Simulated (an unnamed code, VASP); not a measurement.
# Sr (Strontium): VASP beside the unnamed code

Wanted: the spread between two codes on one cell, functional and k mesh. The cell is a member of a volume series, scaled by 0.94 from a relaxed one, so a pressure remains.

Method: plane waves, with VASP 6.6.1 beside it; single point at PBE with D3(BJ), in the unnamed code.

**1. The starting structure**

It takes space group Fm-3m (No. 225, cubic). Conventional cell: a = 5.802 Å, b = 5.802 Å, c = 5.802 Å, α = 90.00°, β = 90.00°, γ = 90.00°. Sr has 12 Sr at 4.10 Å nearest.

**2. The unnamed code: single point, PBE with D3(BJ)**

The unnamed code runs on its default PAW (the set named soft_2) files.

With cell and atoms fixed, the geometry can't cause a difference; cores, projectors, grids and the points listed under the comparison can.

Contents of input.yaml:

```yaml
crystal:
  lattice:
    - [0.0, 2.90117605, 2.90117605]
    - [2.90117605, 0.0, 2.90117605]
    - [2.90117605, 2.90117605, 0.0]
  atoms:
    - { symbol: Sr, position: [0.0, 0.0, 0.0] }
hamiltonian:
  xc: pbe
  pseudopotentials: { kind: paw }
  dispersion: d3bj
kpoints:
  mp_grid: { grid: [8, 8, 8] }
scf:
  occupations: { method: methfessel_paxton, width: 0.2 }
  n_extra_bands: 4
output:
  forces: true
  stress: true
  eigenvalues: true
  write_density: true
  write_potential: true
  elf: true
  volumetric_format: npy
```

On the command line:

```bash
> dft run input.yaml --threads 2 --pin off --max-ram 4608MiB --backend cpu --events-out ev --progress --plain --runs-dir out
```

Numbers of over 12 decimals in the logs are rounded to 6 here.

Output:

```text
scf.n_extra_bands = 4 over 5 filled bands (N_el = 10.0): the run solves 9 bands
Engine: dft, aarch64-unknown-linux-gnu
Pseudopotentials: kind: paw
Pseudopotential: Sr, paw, valence charge 10, recommended cutoff 420 eV (normal), Sr.paw
Functional definition: PBE
  parameter kappa = 0.804
  parameter beta = 0.066725
  exchange = pbe_x(kappa = kappa, mu = beta*pi^2/3)
  correlation = pbe_c(beta = beta)
Crystal: 1 atoms, lattice volume = 48.837 Å³
Basis set: ecut = 420 eV, 941 PW (Γ), exchange–correlation on 60×60×60 points (8 copies of the dense FFT grid, shifted against one another)
Bands: 9, of which v1, the nominal top of the filled ones, is band 5 counted from 1 (4 counted from 0)
Symmetry: 48 space group operations
Space group: Fm-3m (ITA 225), of the structure as read, at distance tolerance 3.7e-5 Å
k-points: 29 of 512
Non-local potential: Sr, projectors of the file, l = 0: 3, l = 1: 2, l = 2: 2
PAW form: soft (Blöchl's): semilocal exchange-correlation on the pseudo side does not see the compensation charge
PAW one-centre angular grid: Sr, 110 points (default); XC on 64 Gauss nodes
Initial density: superposition of atomic densities (neutral atoms: chi_scale 0, normalization atom), corrected by the library's trained network
Initial wavefunctions: pseudopotential atomic-orbital guess
Functional: x = pbe(κ = 0.804, μ = 0.219515), c = pbe(β = 0.066725)
SCF iter   1: F=—  HF=-3544.417226 eV  |F-HF|=—  |Δ(HF+E_count)|=         —  Δρ=1.40e-3  dr2=1.48e-3  ethr=1.77e-3  ⟨swp⟩=6.3  Hψ=2189  notcnv=0
preconditioner: auto → none  [metal: Δε(μ)=0.096 eV  Ē_g=3.694 eV  σ=0.200 eV  W_gap=0.38  n_scr=8 (ndim 8)  ℏωp=7.5 eV  f_vac=0.000  D(μ)=0.40/eV (n_scr^D=0)  sad-step TF]
SCF iter   2: F=—  HF=-3544.417830 eV  |F-HF|=—  |Δ(HF+E_count)|=   6.05e-4  S|Δr|=    0.00e0  Δρ=9.33e-4  dr2=7.71e-4  ethr=1.48e-5  ⟨swp⟩=2.2  Hψ=597  notcnv=0
SCF iter   3: F=—  HF=-3544.417874 eV  |F-HF|=—  |Δ(HF+E_count)|=   4.39e-5  S|Δr|=    0.00e0  Δρ=2.89e-4  dr2=5.82e-5  ethr=7.71e-6  ⟨swp⟩=1.0  Hψ=261  notcnv=0
SCF iter   4: F=—  HF=-3544.417863 eV  |F-HF|=—  |Δ(HF+E_count)|=   1.14e-5  S|Δr|=    0.00e0  Δρ=1.13e-4  dr2=2.18e-6  ethr=5.82e-7  ⟨swp⟩=1.2  Hψ=269  notcnv=0
SCF iter   5: F=-3544.417865 eV  HF=-3544.417865 eV  |F-HF|=1.56e-8  |Δ(HF+E_count)|=   1.71e-6  S|Δr|=    0.00e0  Δρ=8.11e-6  dr2=2.85e-8  ethr=1.00e-9  ⟨swp⟩=10.6  Hψ=2431  notcnv=0
SCF 1 converged in 5 iterations: F = -3544.417865 eV  dr2 = 2.85e-8
  greatest PAW one-centre occupation: 0.988 electrons in one spin orbital (limit 2), on the Sr atom at site 0 (counted from 0), in its partial waves of l = 0
SCF converged after 5 iterations
Stability not checked: this state was not tested for a lower state beside it, because cold or Methfessel-Paxton smearing, or corrected tetrahedra, fill the levels in a way that the test cannot read (fill_not_monotonic; see scf.lower_state_search)
Free energy (F): -3544.417865 eV
Harris-Foulkes:  -3544.417865 eV  (|F-HF|=1.56e-8)
Internal energy: -3544.426580 eV  (E = F + TS)
E sigma→0 (E₀):  -3544.420043 eV
Entropy (-TS):   0.008715 eV (8.715 meV/atom)
Fermi energy:    5.944585 eV
Step filling:    the computed levels leave a gap of 0.0964 eV = 0.5 smearing widths at the electron count; against every level under it full and every level over it empty, smearing changes F+E_penalty+E_count by +2.633 meV and its σ→0 estimate by +0.455 meV
--- Per-component energies (eV) ---
  E_band       = -125.978113
  E_kinetic    = 242.518882
  E_local      = -737.787257  (includes V_loc(G=0)·N_el)
  E_nonlocal   = 202.965133
  E_hartree    = 183.494489
  E_xc         = -171.750559
  E_vxc        = -159.958419  (∫ρ·V_xc dr)
  E_paw        = -2694.737062  (= ΣΔE_a)
  E_vpaw       = -40.701341  (= ΣTr[D̂ρ^β])
  E_aug_tail   = -0.000001  (compensation charges beyond the density's cutoff)
  E_ewald      = -568.910567
  E_disp       = -0.219638  (pairwise vdW)
  E_smearing   = 0.008715  (= −TS)
  E_closure    = 0.000000  (closes the sum)
  Σ components = -3544.417865   (vs F -3544.417865, Δ=0.00e0)
--- Forces (eV/Å), atoms counted from 1 ---
  atom   1  Sr     0.00000000     0.00000000    -0.00000000
  max |Σ_I F_I| component: 1.31e-31 eV/Å
--- Stress (GPa, compression-positive) ---
        0.885352       0.000000      -0.000000
        0.000000       0.885352       0.000000
        0.000000       0.000000       0.885352
  P = ⅓ Tr σ = 0.8854 GPa (8.854 kbar)
--- Band table (eV; the first three rows and the last of 29) ---
  k-point 0: bands = ["-30.4314", "-12.2928", "-12.2928", "-12.2928", "2.1177", "8.4145", "8.4145", "8.4145", "10.0803"]
  k-point 1: bands = ["-30.4278", "-12.3381", "-12.2987", "-12.2987", "2.3972", "8.0076", "8.5347", "8.5347", "9.9205"]
  k-point 2: bands = ["-30.4192", "-12.4451", "-12.3128", "-12.3128", "3.1608", "7.2468", "8.5814", "8.5814", "10.0076"]
  k-point 28: bands = ["-30.3989", "-12.4870", "-12.4870", "-12.4035", "5.9257", "6.6402", "6.6402", "8.4690", "11.6341"]
```

Run time: 1.3 s. Hardware: 2 threads of Arm Neoverse N1, shared host; peak memory 0.26 GiB; 2 s of CPU time.

The run ends at a pressure of 0.89 GPa.

**3. VASP: single point, PBE with D3(BJ)**

The same cell, functional, mesh and smearing now go to VASP, with its own data sets and cutoff.

Lines of VASP's logs that name or quote its potential files are left out.

Contents of INCAR:

```
SYSTEM = Sr
PREC = Accurate
ENCUT = 400
EDIFF = 1E-06
NELM = 100
ISMEAR = 1
SIGMA = 0.2
LREAL = .FALSE.
ALGO = Normal
GGA = PE
IVDW = 12
NBANDS = 11
LORBIT = 11
LWAVE = .FALSE.
LCHARG = .FALSE.
KPAR = 2
ISIF = 2
```

Contents of POSCAR:

```
Sr
1.0
    0.0000000000      2.9011760500      2.9011760500
    2.9011760500      0.0000000000      2.9011760500
    2.9011760500      2.9011760500      0.0000000000
Sr
1
Direct
    0.0000000000      0.0000000000      0.0000000000
```

Contents of KPOINTS:

```
Automatic mesh
0
Gamma
8 8 8
0 0 0
```

The projector-augmented-wave data sets are Sr_sv (PBE family, release 64).

On the command line:

```bash
> mpirun -np 2 vasp_std
```

Output:

```text
[banner, memory and clock lines left out]
running    2 mpi-ranks, on    1 nodes
 distrk:  each k-point on    1 cores,    2 groups
 distr:  one band on    1 cores,    1 groups

 POSCAR found type information on POSCAR Sr
 POSCAR found :  1 types and       1 ions
 LDA part: xc-table for (Slater+PW92), standard interpolation
 POSCAR, INCAR and KPOINTS ok, starting setup
 FFT: planning ... GRIDC
 FFT: planning ... GRID_SOFT
 FFT: planning ... GRID
 WAVECAR not read
 entering main loop
       N       E                     dE             d eps       ncg     rms          rms(c)
DAV:   1     0.267347660635E+02    0.26735E+02   -0.42727E+03   638   0.653E+02
DAV:   2    -0.332951943232E+00   -0.27068E+02   -0.26448E+02   752   0.134E+02
DAV:   3    -0.157380857715E+01   -0.12409E+01   -0.12315E+01   916   0.206E+01
DAV:   4    -0.161716794192E+01   -0.43359E-01   -0.43316E-01   844   0.394E+00
DAV:   5    -0.161785128574E+01   -0.68334E-03   -0.68333E-03   895   0.366E-01    0.121E+01
DAV:   6    -0.161519677610E+01    0.26545E-02   -0.55111E-03   757   0.810E-01    0.690E+00
DAV:   7    -0.161350058964E+01    0.16962E-02   -0.10550E-02   906   0.106E+00    0.240E-01
DAV:   8    -0.161346449265E+01    0.36097E-04   -0.45929E-04   867   0.140E-01    0.536E-02
DAV:   9    -0.161348561476E+01   -0.21122E-04   -0.61264E-05   964   0.410E-02    0.221E-02
DAV:  10    -0.161349014823E+01   -0.45335E-05   -0.51071E-06   788   0.181E-02    0.114E-02
DAV:  11    -0.161348945872E+01    0.68951E-06   -0.30546E-07   406   0.426E-03
   1 F= -.18330287E+01 E0= -.18359916E+01  d E =0.888865E-02
```

OUTCAR, selected parts (step 3):

```text
ion  position               nearest neighbor table
   1  0.000  0.000  0.000-

  LATTYP: Found a face centered cubic cell.
 ALAT       =     5.8023521000

 Subroutine GETGRP returns: Found 48 space group operations
 (whereof 48 operations were pure point group operations)

The static configuration has the point symmetry O_h .

 Found     29 irreducible k-points:

   k-points           NKPTS =     29   k-points in BZ     NKDIM =     29   number of bands    NBANDS=     11

   dimension x,y,z NGX =    28 NGY =   28 NGZ =   28
   dimension x,y,z NGXF=    56 NGYF=   56 NGZF=   56

   ENCUT  =  400.0 eV  29.40 Ry    5.42 a.u.   6.69  6.69  6.69*2*pi/ulx,y,z

   NELECT =      10.0000    total number of electrons

 k-points in reciprocal lattice and weights: Automatic mesh
   0.00000000  0.00000000  0.00000000       0.002
   0.12500000  0.00000000  0.00000000       0.016
   0.25000000  0.00000000  0.00000000       0.016
   0.37500000  0.00000000  0.00000000       0.016
   0.50000000  0.00000000  0.00000000       0.008
   0.12500000  0.12500000  0.00000000       0.012
   0.25000000  0.12500000  0.00000000       0.047
   0.37500000  0.12500000  0.00000000       0.047
   0.50000000  0.12500000  0.00000000       0.047
[...]
-0.37500000  0.50000000  0.12500000       0.023
  -0.25000000  0.50000000  0.25000000       0.012

 average (electrostatic) potential at core
       1 -40.3457

 E-fermi :   2.0171

 k-point     1 :       0.0000    0.0000    0.0000
  band No.  band energies     occupation
      1     -34.3898      2.00000
      2     -16.2481      2.00000
      3     -16.2481      2.00000
      4     -16.2481      2.00000
      5      -1.8135      2.00000
      6       4.4781     -0.00000
      7       4.4781     -0.00000
      8       4.4781     -0.00000
      9       6.1425      0.00000
     10       6.1425      0.00000
    ...

 k-point     2 :       0.1250    0.0000    0.0000
  band No.  band energies     occupation
      1     -34.3862      2.00000
      2     -16.2932      2.00000
      3     -16.2540      2.00000
      4     -16.2540      2.00000
      5      -1.5338      2.00000
      6       4.0755     -0.00000
      7       4.5994     -0.00000
      8       4.5994     -0.00000
      9       5.9853     -0.00000
     10       5.9853     -0.00000
    ...

 k-point     3 :       0.2500    0.0000    0.0000
  band No.  band energies     occupation
      1     -34.3776      2.00000
      2     -16.3997      2.00000
      3     -16.2680      2.00000
      4     -16.2680      2.00000
      5      -0.7698      2.00000
      6       3.3182     -0.00000
      7       4.6469     -0.00000
      8       4.6469     -0.00000
      9       6.0759      0.00000
     10       6.0759      0.00000
    ...

 Edisp (eV)   -0.21954

  Total       0.26731     0.26731     0.26731    -0.00000    -0.00000     0.00000
  in kB       8.76931     8.76931     8.76931    -0.00000    -0.00000     0.00000
  external pressure =        8.77 kB  Pullay stress =        0.00 kB

  energy-cutoff  :      400.00
  volume of cell :       48.84
      direct lattice vectors                 reciprocal lattice vectors
     0.000000000  2.901176050  2.901176050    -0.172343902  0.172343902  0.172343902
     2.901176050  0.000000000  2.901176050     0.172343902 -0.172343902  0.172343902
     2.901176050  2.901176050  0.000000000     0.172343902  0.172343902 -0.172343902

 POSITION                                       TOTAL-FORCE (eV/Angst)
 -----------------------------------------------------------------------------------
      0.00000      0.00000      0.00000        -0.000000     -0.000000      0.000000
 -----------------------------------------------------------------------------------
    total drift:                               -0.000000      0.000000     -0.000000

  FREE ENERGIE OF THE ION-ELECTRON SYSTEM (eV)
  ---------------------------------------------------
  free  energy   TOTEN  =        -1.8330286739 eV

  energy  without entropy=       -1.8419173255  energy(sigma->0) =       -1.83599156

 total charge
# of ion       s       p       d       tot
------------------------------------------
    1        2.071   5.706   0.158   7.935

[... 3 further parts left out ...]
```

The gap is read on the k-mesh alone, so it is an upper bound where the band edges lie off the mesh. The gap is under twice the smearing width, so the edge states are partly filled and the run can't tell a small gap from a semimetal. The scan keeps the cell's shape and the fractional positions fixed. Methfessel-Paxton smearing is not meant for a cell with a gap.

**4. Differences**

Known differences besides the PAW data sets themselves: the cutoff is 420 eV in the unnamed code and 400 eV in VASP; VASP leaves aspherical gradient terms in its spheres out (LASPH is not set), the unnamed code keeps them. Total energies have different zeros and are not compared.

The two programs side by side:

```
      quantity  unnamed  VASP  difference
pressure (GPa)    0.89  0.88       +0.01
```

**5. Looking for the cause**

An all-electron run, which needs no data sets, serves as referee.

```
                              run  difference in pressure (GPa)
                         as above                        0.0084
The unnamed code's all-electron LAPW method                        0.0080
```

The further unnamed-code run took 2.7 s on 2 threads of Arm Neoverse N1, shared host.

**6. VASP: single point, PBE with D3(BJ)**

A single point gives forces, pressure and levels at one fixed geometry, so differences don't come from the geometry; what else differs is listed under the comparison. The cell compared in this pair holds 49.88 Å³, against 48.84 Å³ for the pair before.

INCAR is that of step 3.

Contents of POSCAR:

```
Sr
1.0
    0.0000000000      2.9216075404      2.9216075404
    2.9216075404      0.0000000000      2.9216075404
    2.9216075404      2.9216075404      0.0000000000
Sr
1
Direct
    0.0000000000      0.0000000000      0.0000000000
```

KPOINTS is that of step 3.

On the command line:

```bash
> mpirun -np 2 vasp_std
```

Output:

```text
[... set-up lines as in an earlier step ...]
 entering main loop
       N       E                     dE             d eps       ncg     rms          rms(c)
DAV:   1     0.292009036595E+02    0.29201E+02   -0.41031E+03   638   0.640E+02
DAV:   2    -0.429981936169E+00   -0.29631E+02   -0.29183E+02   739   0.136E+02
DAV:   3    -0.158347057492E+01   -0.11535E+01   -0.11322E+01   915   0.199E+01
DAV:   4    -0.162476479317E+01   -0.41294E-01   -0.41266E-01   781   0.391E+00
[...]
DAV:   9    -0.162280400313E+01   -0.21922E-04   -0.44101E-05   882   0.376E-02    0.220E-02
DAV:  10    -0.162280944553E+01   -0.54424E-05   -0.39918E-06   771   0.161E-02    0.812E-03
DAV:  11    -0.162280873627E+01    0.70925E-06   -0.21193E-07   399   0.373E-03
   1 F= -.18378259E+01 E0= -.18404970E+01  d E =0.801328E-02
```

Hardware: 2 MPI ranks of AMD EPYC 7R43 (Zen 3), shared host.

From OUTCAR (step 6):

```text
 Edisp (eV)   -0.21502

  Total       0.17428     0.17428     0.17428     0.00000    -0.00000     0.00000
  in kB       5.59834     5.59834     5.59834     0.00000    -0.00000     0.00000
  external pressure =        5.60 kB  Pullay stress =        0.00 kB

 POSITION                                       TOTAL-FORCE (eV/Angst)
 -----------------------------------------------------------------------------------
      0.00000      0.00000      0.00000         0.000000     -0.000000      0.000000
 -----------------------------------------------------------------------------------
    total drift:                               -0.000000      0.000000     -0.000000

  FREE ENERGIE OF THE ION-ELECTRON SYSTEM (eV)
  ---------------------------------------------------
  free  energy   TOTEN  =        -1.8378259298 eV

  energy  without entropy=       -1.8458392081  energy(sigma->0) =       -1.84049702

[... 1 part as in an earlier step ...]

[... 2 further parts left out ...]
[key lines of the parts left out:]
E-fermi :   1.9335
```

The run ends at a pressure of 0.56 GPa.

(Part 1 of 2 ends here.)

[Lines on the potential files, build, host, timing and source positions are cut from VASP's logs without a mark.]

[Logs are printed without paths, hosts, clocks, repeated set-up lines and the standing remarks that a program may print on its own settings, such as how far it seeks lower states.]

[Hosts, paths, dates, database ids (printed as entryN), source tags and the programs' standing remarks are cut or masked in the printed files.]
